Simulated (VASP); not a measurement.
# LiPt2 (Fd-3m) in VASP: single point with r2SCAN

Aim: the single point of LiPt2 with r2SCAN.

All numbers are computed with VASP 6.6.1; they aren't measurements. Logs are shortened: lines on timing, memory, paths and dates and some standing lists are left out, and cuts for length are marked.

### 1 The cell of the first run

The structure is cubic, space group Fd-3m (No. 227). Conventional cell: a = 7.710 Å, b = 7.710 Å, c = 7.710 Å, α = 90.00°, β = 90.00°, γ = 90.00°. Li (site symmetry -43m) has 12 Pt at 3.20 Å and 4 Li at 3.34 Å within 4.2 Å. Within 3.6 Å of Pt (site symmetry -3m) lie 6 Pt at 2.73 Å and 6 Li at 3.20 Å.

### 2 Single point, r2SCAN

The input, POSCAR:

```
LiPt2
1.0
    0.0000000000      3.8548610000      3.8548610000
    3.8548610000      0.0000000000      3.8548610000
    3.8548610000      3.8548610000      0.0000000000
Li Pt
2 4
Direct
    0.0000000000      0.0000000000      0.0000000000
    0.2500000000      0.2500000000      0.2500000000
    0.6250000000      0.6250000000      0.6250000000
    0.1250000000      0.6250000000      0.6250000000
    0.6250000000      0.6250000000      0.1250000000
    0.6250000000      0.1250000000      0.6250000000
```

The input, INCAR.step1:

```
PREC = Accurate ; ENCUT = 830
ISMEAR = -1 ; SIGMA = 0.1
LREAL = False ; LASPH = True
NELM = 120 ; NBANDS = 32
GGA = PE ; ALGO = Normal
EDIFF = 1E-5 ; LWAVE = True
LCHARG = False ; GGA_COMPAT = False
```

The input, INCAR.step2:

```
PREC = Accurate ; ENCUT = 830
EDIFF = 1E-6 ; ISMEAR = -1
SIGMA = 0.1 ; LREAL = False
LASPH = True ; NELM = 120
ALGO = Normal ; ISIF = 2
LWAVE = False ; LCHARG = True
METAGGA = R2SCAN ; LMIXTAU = True
LELF = True ; LVHAR = True
NBANDS = 32 ; ISTART = 1
GGA_COMPAT = False
```

The input, KPOINTS:

```
Automatic mesh
0
Gamma
  8 8 8
```

Potentials or basis: VASP PAW PBE potentials, release 64 (Li_sv, Pt).

On the command line:

```bash
> cat potpaw_PBE.64/Li_sv/POTCAR potpaw_PBE.64/Pt/POTCAR > POTCAR
> cp INCAR.step1 INCAR
> mpirun -np 1 vasp_std > vasp.out
> cp INCAR.step2 INCAR
> mpirun -np 1 vasp_std > vasp.out
```

OUTCAR:

```text
PREC = Accurate
   ENCUT = 830
   EDIFF = 1E-6
   ISMEAR = -1
   LREAL = False
   LASPH = True
   NELM = 120
   ISIF = 2
   METAGGA = R2SCAN
   ISTART = 1

 ion  position               nearest neighbor table
   1  0.000  0.000  0.000-
   2  0.250  0.250  0.250-
   3  0.625  0.625  0.625-   4 2.73   5 2.73   6 2.73   5 2.73   6 2.73   4 2.73
   4  0.125  0.625  0.625-   3 2.73   5 2.73   6 2.73   3 2.73   5 2.73   6 2.73
   5  0.625  0.625  0.125-   3 2.73   3 2.73   4 2.73   6 2.73   6 2.73   4 2.73
   6  0.625  0.125  0.625-   3 2.73   5 2.73   3 2.73   4 2.73   5 2.73   4 2.73

  LATTYP: Found a face centered cubic cell.
 ALAT       =     7.7097220000

  Lattice vectors:

 A1 = (   0.0000000000,   3.8548610000,   3.8548610000)
 A2 = (   3.8548610000,   0.0000000000,   3.8548610000)
 A3 = (   3.8548610000,   3.8548610000,   0.0000000000)

Analysis of symmetry for initial positions (statically):
=====================================================================
 Subroutine PRICEL returns:
 Original cell was already a primitive cell.

 Routine SETGRP: Setting up the symmetry group for a
 face centered cubic supercell.

 Subroutine GETGRP returns: Found 48 space group operations
 (whereof 24 operations were pure point group operations)
 out of a pool of 48 trial point group operations.

The static configuration has the point symmetry T_d .
 The point group associated with its full space group is O_h .

Analysis of symmetry for dynamics (positions and initial velocities):
=====================================================================
 Subroutine PRICEL returns:
 Original cell was already a primitive cell.

 Routine SETGRP: Setting up the symmetry group for a
 face centered cubic supercell.

 Subroutine GETGRP returns: Found 48 space group operations
 (whereof 24 operations were pure point group operations)
 out of a pool of 48 trial point group operations.

The dynamic configuration has the point symmetry T_d .
 The point group associated with its full space group is O_h .

 Subroutine INISYM returns: Found 48 space group operations
 (whereof 24 operations are pure point group operations),
 and found     1 'primitive' translations

----------------------------------------------------------------------------------------

                                     Primitive cell

  volume of cell :     114.5661

  direct lattice vectors                    reciprocal lattice vectors
     0.000000000  3.854861000  3.854861000    -0.129706363  0.129706363  0.129706363
     3.854861000  0.000000000  3.854861000     0.129706363 -0.129706363  0.129706363
     3.854861000  3.854861000  0.000000000     0.129706363  0.129706363 -0.129706363

  length of vectors
     5.451596707  5.451596707  5.451596707     0.224658011  0.224658011  0.224658011

  position of ions in fractional coordinates (direct lattice)
     0.000000000  0.000000000  0.000000000
     0.250000000  0.250000000  0.250000000
     0.625000000  0.625000000  0.625000000
     0.125000000  0.625000000  0.625000000
     0.625000000  0.625000000  0.125000000
     0.625000000  0.125000000  0.625000000

  ion indices of the primitive-cell ions
   primitive index   ion index
                 1           1
                 2           2
                 3           3
                 4           4
                 5           5
                 6           6

----------------------------------------------------------------------------------------

 KPOINTS: Automatic mesh

Automatic generation of k-mesh.
 Grid dimensions read from file:
 generate k-points for:    8    8    8

 Generating k-lattice:

  Cartesian coordinates                     Fractional coordinates (reciprocal lattice)
    -0.016213295  0.016213295  0.016213295     0.125000000  0.000000000  0.000000000
     0.016213295 -0.016213295  0.016213295     0.000000000  0.125000000  0.000000000
     0.016213295  0.016213295 -0.016213295     0.000000000  0.000000000  0.125000000

  Length of vectors
     0.028082251  0.028082251  0.028082251

  Shift w.r.t. Gamma in fractional coordinates (k-lattice)
     0.000000000  0.000000000  0.000000000

 Subroutine IBZKPT returns following result:
 ===========================================

 Found     29 irreducible k-points:

 Following reciprocal coordinates:
            Coordinates               Weight
  0.000000  0.000000  0.000000      1.000000
  0.125000  0.000000  0.000000      8.000000
  0.250000  0.000000  0.000000      8.000000
  0.375000  0.000000  0.000000      8.000000
  0.500000  0.000000  0.000000      4.000000
  0.125000  0.125000  0.000000      6.000000
[... 16 lines left out ...]
  0.500000  0.250000  0.125000     48.000000
 -0.375000  0.250000  0.125000     24.000000
 [... further k-points ...]
   k-points           NKPTS =     29   k-points in BZ     NKDIM =     29   number of bands    NBANDS=     32
   number of dos      NEDOS =    301   number of ions     NIONS =      6
   total plane-waves  NPLWV = 157464
   dimension x,y,z NGX =    54 NGY =   54 NGZ =   54
   dimension x,y,z NGXF=   108 NGYF=  108 NGZF=  108
   ions per type =               2   4
   NGX,Y,Z   is equivalent  to a cutoff of  16.47, 16.47, 16.47 a.u.
   NGXF,Y,Z  is equivalent  to a cutoff of  32.93, 32.93, 32.93 a.u.
 SYSTEM =  unknown system
   PREC   = accura    normal or accurate (medium, high low for compatibility)
   ISTART =      1    job   : 0-new  1-cont  2-samecut
   ICHARG =      0    charge: 1-file 2-atom 10-const
   ISPIN  =      1    spin polarized calculation?
   LNONCOLLINEAR =      F non collinear calculations
   LSORBIT =      F    spin-orbit coupling
   LASPH  =      T    aspherical Exc in radial PAW
   ENCUT  =  830.0 eV  61.00 Ry    7.81 a.u.  12.81 12.81 12.81*2*pi/ulx,y,z
   NELM   =    120;   NELMIN=  2; NELMDL=  0     # of ELM steps
   EDIFF  = 0.1E-05   stopping-criterion for ELM
   LREAL  =      F    real-space projection
   EDIFFG = 0.1E-04   stopping-criterion for IOM
   NSW    =      0    number of steps for IOM
   IBRION =     -1    ionic relax: 0-MD 1-quasi-New 2-CG
   NFREE  =      0    steps in history (QN), initial steepest desc. (CG)
   ISIF   =      2    stress and relaxation
   ISYM   =      2    0-nonsym 1-usesym 2-fastsym
   POTIM  = 0.5000    time-step for ionic-motion
   TEBEG  =    0.0;   TEEND  =   0.0 temperature during run
   PSTRESS=    0.0 pullay stress
   NELECT =      46.0000    total number of electrons
   NUPDOWN=      -1.0000    fix difference up-down
   EMIN   =  10.00;   EMAX   =-10.00  energy-range for DOS
   EFERMI =   0.00;   METHOD = LEGACY
   ISMEAR =    -1;   SIGMA  =   0.10  broadening in eV -4-tet -1-fermi 0-gaus
   EFERMI_NEDOS =   21; number of points for ismear=-14 and -15
   IALGO  =     38    algorithm
   IMIX   =      4    mixing-type and parameters
     AMIX     =   0.40;   BMIX     =  1.00
     AMIX_MAG =   1.60;   BMIX_MAG =  1.00
  volume/ion in A,a.u.               =      19.09       128.86
  Fermi-wavevector in a.u.,A,eV,Ry     =   1.207745  2.282308 19.846123  1.458649
  Thomas-Fermi vector in A             =   2.343374
   LORBIT       =      0    0 simple, 1 ext, 2 COOP (PROOUT), +10 PAW based schemes
   METAGGA = R2SCAN    functional components
   LHFCALC =     F    Hartree Fock is set to
   AEXX    =    0.0000 exact exchange contribution
   IVDW    =     0    specifies the selected vdW correction
   LEPSILON=     F    determine dielectric tensor
   LRPA    =     F    only Hartree local field effects (RPA)
 non-spin polarized calculation
  energy-cutoff  :      830.00
  volume of cell :      114.57
 maximum number of plane-waves:      6246
 NGX is ok and might be reduce to    54
   NGX = 25   NGY = 25   NGZ = 25

 number of electron      46.0000001 magnetization

 Free energy of the ion-electron system (eV)
  ---------------------------------------------------
  ext. energy  EPLUGINS =         0.00000000
  ---------------------------------------------------
  free energy    TOTEN  =      -212.96325859 eV

  energy without entropy =     -212.86565179  energy(sigma->0) =     -212.91445519

 E-fermi :   4.6379     XC(G=0): -11.0014

 val. band max:        4.6009077488   @ k =   0.5000   0.3750   0.1250
 cond. band min:       4.6580772600   @ k =   0.3750   0.2500   0.0000
 fundamental gap:      0.0571695112
 Fermi energy:         4.6378695358

 k-point     1 :       0.0000    0.0000    0.0000
  band No.  band energies     occupation
      1     -42.9056      2.00000
      2     -42.9020      2.00000
      3      -3.4587      2.00000
      4      -0.5064      2.00000
      5      -0.4534      2.00000
      6      -0.4534      2.00000
[... 24 lines left out ...]
     31      10.8403      0.00000
     32      10.8403      0.00000

 k-point     2 :       0.1250    0.0000    0.0000
  band No.  band energies     occupation
      1     -42.9055      2.00000
      2     -42.9021      2.00000
      3      -3.3255      2.00000
      4      -0.4217      2.00000
      5      -0.4097      2.00000
      6      -0.3654      2.00000
[... 24 lines left out ...]
     31      11.0023      0.00000
     32      11.5485      0.00000

 k-point     3 :       0.2500    0.0000    0.0000
  band No.  band energies     occupation
      1     -42.9052      2.00000
      2     -42.9024      2.00000
      3      -2.9682      2.00000
      4      -0.3011      2.00000
      5      -0.1455      2.00000
      6      -0.1455      2.00000
[... 24 lines left out ...]
     31      11.4917      0.00000
     32      12.0616      0.00000

 k-point     4 :       0.3750    0.0000    0.0000
  band No.  band energies     occupation
      1     -42.9049      2.00000
      2     -42.9027      2.00000
      3      -2.5453      2.00000
      4      -0.0236      2.00000
      5       0.0685      2.00000
      6       0.0685      2.00000
[... 24 lines left out ...]
     31      12.3794      0.00000
     32      12.3794      0.00000

 k-point     5 :       0.5000    0.0000    0.0000
  band No.  band energies     occupation
      1     -42.9047      2.00000
      2     -42.9029      2.00000
      3      -2.3460      2.00000
      4       0.1474      2.00000
      5       0.1474      2.00000
      6       0.2971      2.00000
[... 584 lines left out ...]
     31      14.7901      0.00000
     32      14.7925      0.00000

 k-point    22 :       0.3750    0.2500    0.1250
  band No.  band energies     occupation
      1     -42.9050      2.00000
      2     -42.9027      2.00000
      3      -2.6286      2.00000
      4      -0.3234      2.00000
      5       0.0713      2.00000
      6       0.1023      2.00000
[... 24 lines left out ...]
     31      12.1646      0.00000
     32      13.0353      0.00000

 k-point    23 :       0.5000    0.2500    0.1250
  band No.  band energies     occupation
      1     -42.9046      2.00000
      2     -42.9030      2.00000
      3      -2.1751      2.00000
      4      -0.1900      2.00000
      5       0.2790      2.00000
      6       0.4119      2.00000
[... 24 lines left out ...]
     31      12.6782      0.00000
     32      13.0601      0.00000

 k-point    24 :      -0.3750    0.2500    0.1250
  band No.  band energies     occupation
      1     -42.9044      2.00000
      2     -42.9032      2.00000
      3      -1.9388      2.00000
      4      -0.0250      2.00000
      5       0.4430      2.00000
      6       0.5131      2.00000
[... 24 lines left out ...]
     31      12.0024      0.00000
     32      13.1891      0.00000

 [... further k-points ...]
[... 5 lines left out ...]
  --------------------------------------------------------------------------------------
  -------------------------------------------------------------------------------------
  Total       -9.9755651     -9.9755651     -9.9755651      0.0000000      0.0000000     -0.0000000
  in kB     -139.5056915   -139.5056915   -139.5056915      0.0000000      0.0000000     -0.0000000
  external PRESSURE =    -139.5056915 kB  Pullay stress =       0.0000000 kB

 VOLUME and BASIS-vectors are now :
 -----------------------------------------------------------------------------
  energy-cutoff  :      830.00
  volume of cell :      114.57
      direct lattice vectors                 reciprocal lattice vectors
     0.000000000  3.854861000  3.854861000    -0.129706363  0.129706363  0.129706363
     3.854861000  0.000000000  3.854861000     0.129706363 -0.129706363  0.129706363
     3.854861000  3.854861000  0.000000000     0.129706363  0.129706363 -0.129706363

 POSITION                                       TOTAL-FORCE (eV/Angst)
 -----------------------------------------------------------------------------------
      0.00000      0.00000      0.00000        -0.000000     -0.000000     -0.000000
      1.92743      1.92743      1.92743         0.000000      0.000000      0.000000
      4.81858      4.81858      4.81858         0.000000     -0.000000     -0.000000
      4.81858      2.89115      2.89115         0.000000     -0.000000      0.000000
      2.89115      2.89115      4.81858         0.000000     -0.000000      0.000000
      2.89115      4.81858      2.89115         0.000000     -0.000000     -0.000000
 -----------------------------------------------------------------------------------
    total drift:                               -0.000000     -0.000000      0.000000

  FREE ENERGIE OF THE ION-ELECTRON SYSTEM (eV)
  ---------------------------------------------------
  free  energy   TOTEN  =      -212.9632585944 eV

  energy  without entropy=     -212.8656517897  energy(sigma->0) =     -212.91445519
```

Run time: 9.4 min. Hardware: 1 thread of Intel Xeon 6975P-C (Granite Rapids), shared host; peak memory 0.51 GiB.

What came out:

```
Free energy            : -212.9633 eV
Pressure               : -14.0 GPa
Band gap on the k mesh : zero (bands 23 and 24 overlap by 2.00 eV)
```

Levels at points of the mesh, in eV from the Fermi level:
| k point | band 19 | band 20 | band 21 | band 22 | band 23 | band 24 | band 25 | band 26 | band 27 | band 28 |
| --- | --- | --- | --- | --- | --- | --- | --- | --- | --- | --- |
| (0.00, 0.00, 0.00) | -0.64 | -0.64 | 1.30 | 1.30 | 1.30 | 1.55 | 2.18 | 2.18 | 2.18 | 5.15 |
| (0.50, 0.00, 0.00) | -0.92 | -0.92 | -0.87 | -0.66 | -0.66 | 1.30 | 2.23 | 3.04 | 3.04 | 4.70 |
| (0.50, 0.50, 0.00) | -1.83 | -1.83 | -0.90 | -0.90 | -0.70 | -0.70 | 2.68 | 2.68 | 2.74 | 2.74 |

Caveat: the cell stands under tension; the PAW data sets were made with another functional, which shifts forces and pressure a little; spin-orbit coupling is left out, which moves the levels of the heavy elements.

The gap in the log of VASP goes by the Fermi energy; the results here count the filled bands.